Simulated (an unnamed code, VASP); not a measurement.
# Cross-check of Ca3V8O24 (V_Ca hop (3.6 A)) between VASP and the unnamed code

Aim: how closely do two programs agree when they are given the same cell, functional and k mesh? The cell is taken from a series of runs on this material, whose earlier steps may have relaxed, scaled, displaced or heated it; both programs get it as it stands.

Main program and level: unnamed code; plane waves, with VASP 6.6.1 beside it; HSE06.

In doubt: the hybrid run may have settled on a false gap or state (step 3), so the values of those runs are not to be relied on.

## Step 1: Starting point

The cell holds 35 atoms: 3 Ca, 8 V and 24 O. Cell: a = 8.027 Å, b = 11.336 Å, c = 11.018 Å, α = 42.1°, β = 91.6°, γ = 66.9°. It derives from CaV2O6 (CaV2O6 (C2/m)). Nearest the centre at fractional (0.750, 0.250, 0.750): O23 at 2.14 Å, O31 at 2.14 Å, O25 at 2.89 Å, O34 at 2.90 Å, Ca1 at 2.95 Å, O26 at 2.96 Å, O33 at 2.97 Å, V7 at 3.72 Å.

## Step 2: VASP: single point, HSE06

A single point takes one fixed geometry, so differences don't come from the geometry; what else differs is listed under the comparison.

Lines of VASP's logs that name or quote its potential files are left out.

The run reads the wave functions of an earlier VASP run, which isn't shown here.

File INCAR:

```
SYSTEM = Ca3V8O24
PREC = Accurate
ENCUT = 520
EDIFF = 1E-06
NELM = 100
ISMEAR = 0
SIGMA = 0.01
LREAL = Auto
ALGO = Normal
LHFCALC = .TRUE.
AEXX = 0.25
GGA = PE
HFSCREEN = 0.208
LASPH = .TRUE.
NBANDS = 163
PRECFOCK = Fast
LORBIT = 11
LWAVE = .FALSE.
LCHARG = .FALSE.
ISIF = 2
```

File POSCAR:

```
Ca3V8O24
1.0
   -1.6434437254      3.6165548363      6.9751947105
    8.7619534096      0.0000000000      7.1928536566
   10.4053971350      3.6165548363      0.2176589462
Ca V O
3 8 24
Direct
    0.3421487238      0.6584752871      0.3412590078
    0.0042085495      0.9876797259      0.4963239282
    0.4967939186      0.5123473867      0.0033897421
    0.2095755626      0.4091901912      0.2883462127
    0.2381052914      0.4770942304      0.7673632309
    0.7346552959      0.9823448510      0.2622941233
    0.7081048326      0.9093998072      0.7874042218
    0.2892169514      0.0932907799      0.2087684512
    0.2631664310      0.0211191676      0.7338056300
    0.7681294999      0.5178875430      0.2371640599
    0.7882734560      0.5955271125      0.7072195760
    0.4491418395      0.1873657500      0.0493900495
    0.4166369983      0.1242075040      0.5777927277
    0.9189804058      0.6269942316      0.0813795845
    0.9438208348      0.7133637125      0.5575181569
    0.0503302131      0.3143479843      0.4481877956
    0.0822207520      0.3731959037      0.9182407002
    0.5785857374      0.8820255942      0.4157938170
    0.5584200819      0.7854941355      0.9428717434
    0.2535945698      0.5586965818      0.2539463201
    0.2913435350      0.6196627520      0.7437514619
    0.7589839881      0.1569500393      0.2059243892
    0.7308986884      0.0696053160      0.7457569004
    0.3150875710      0.3793075336      0.1774501378
    0.3117474121      0.4673967469      0.6361092409
    0.8676844601      0.9057338589      0.1984966255
    0.8236821399      0.8785301134      0.6793772029
    0.2550887516      0.9341824615      0.2525273437
    0.2064965536      0.8785722019      0.7583660787
    0.7444154950      0.3455950659      0.2906105681
    0.7468282725      0.4542912359      0.7296751623
    0.1781386069      0.1281665912      0.3144646164
    0.1994454946      0.0288269701      0.8666233389
    0.6371102098      0.5854093644      0.3107090167
    0.6800673474      0.6184296614      0.8229901918
```

File KPOINTS:

```
Automatic mesh
0
Gamma
1 1 1
0 0 0
```

PAW data sets: Ca_sv, V_sv and O (PBE family, release 64).

Run with:

```bash
export OMP_NUM_THREADS=3
mpirun -np 1 vasp_gam
```

Numbers of over 12 decimals in the logs are rounded to 6 here.

What it wrote:

```text
[banner, memory and clock lines left out]
running    1 mpi-ranks, on    1 nodes
[...]
Offloading initialized ...    1 GPUs detected
[...]
LDA part: xc-table for (Slater+PW92), standard interpolation
 found WAVECAR, reading the header
 POSCAR, INCAR and KPOINTS ok, starting setup
[...]
reading WAVECAR
 the WAVECAR file was read successfully
 initial charge from wavefunction
 entering main loop
       N       E                     dE             d eps       ncg     rms          rms(c)
DAV:   1    -0.347471523353E+03   -0.34747E+03   -0.16492E+01   356   0.164E+01    0.172E+01
DAV:   2    -0.345999575852E+03    0.14719E+01   -0.84595E+00   364   0.163E+01    0.361E+00
DAV:   3    -0.346143262815E+03   -0.14369E+00   -0.66793E-01   385   0.444E+00    0.173E+00
DAV:   4    -0.346178636238E+03   -0.35373E-01   -0.47281E-01   377   0.265E+00    0.232E+00
[...]
DAV:  58    -0.346151957926E+03   -0.29938E-05   -0.97059E-06   297   0.954E-03    0.111E-02
DAV:  59    -0.346151956331E+03    0.15959E-05   -0.18480E-05   337   0.161E-02    0.955E-03
DAV:  60    -0.346151956199E+03    0.13124E-06   -0.38416E-06   313   0.115E-02
   1 F= -.34615196E+03 E0= -.34615196E+03  d E =-.355861E-67
```

From OUTCAR (step 2):

```text
  Total       -8.6207060    -11.5308028     -8.5498115      0.0417413      0.0164310      3.8334625
  in kB      -26.1805159    -35.0182881    -25.9652141      0.1267657      0.0499000     11.6419728
  external PRESSURE =     -29.0546727 kB  Pullay stress =       0.0000000 kB

 POSITION                                       TOTAL-FORCE (eV/Angst)
 -----------------------------------------------------------------------------------
      8.75816      2.47158      7.19715        -0.001507     -0.024315      0.003048
     13.81153      1.81020      7.24162        -0.032167     -0.006568      0.085814
      3.70798      1.80894      7.15121         0.035219      0.004039     -0.085150
      6.24124      1.80076      4.46784         0.010321     -0.002850      0.586374
     11.77368      3.63633      5.25952        -0.448041      0.015610      0.477825
     10.12917      3.60552     12.24732        -0.534082      0.025703      0.455430
     14.99764      5.40859     11.65173         0.372253     -0.023924      0.306925
      2.51442      1.80099      2.73381        -0.006192     -0.005242     -0.591363
      7.38808      3.60560      2.14726         0.531443      0.025114     -0.455718
      5.74312      3.63570      9.13456         0.434913      0.018821     -0.469254
     11.28140      5.40853      9.93583        -0.375978     -0.019330     -0.316902
      1.41747      1.80297      4.49130         0.082950     -0.026408     -0.040473
      6.41574      3.59641      3.92529        -0.019487      0.097615      0.012872
      4.83019      3.61786     10.93766        -0.019388     -0.086545     -0.014089
[...]
-----------------------------------------------------------------------------------
    total drift:                               -0.006312     -0.005789      0.000811

  FREE ENERGIE OF THE ION-ELECTRON SYSTEM (eV)
  ---------------------------------------------------
  free  energy   TOTEN  =      -346.1519561993 eV

  energy  without entropy=     -346.1519561993  energy(sigma->0) =     -346.15195620

[... 3 further parts left out ...]
[key lines of the parts left out:]
E-fermi :  -1.2493
```

This run has no spin polarisation, so a moment on V, if there is one, isn't seen.

(Continued in part 2 of 2.)

[Lines on the potential files, build, host, timing and source positions are cut from VASP's logs without a mark.]

[Logs are printed without paths, hosts, clocks, repeated set-up lines and the standing remarks that a program may print on its own settings, such as how far it seeks lower states.]

[Hosts, paths, dates, database ids (printed as entryN), source tags and the programs' standing remarks are cut or masked in the printed files.]

[VASP runs that did not converge can be left out without a line of their own.]
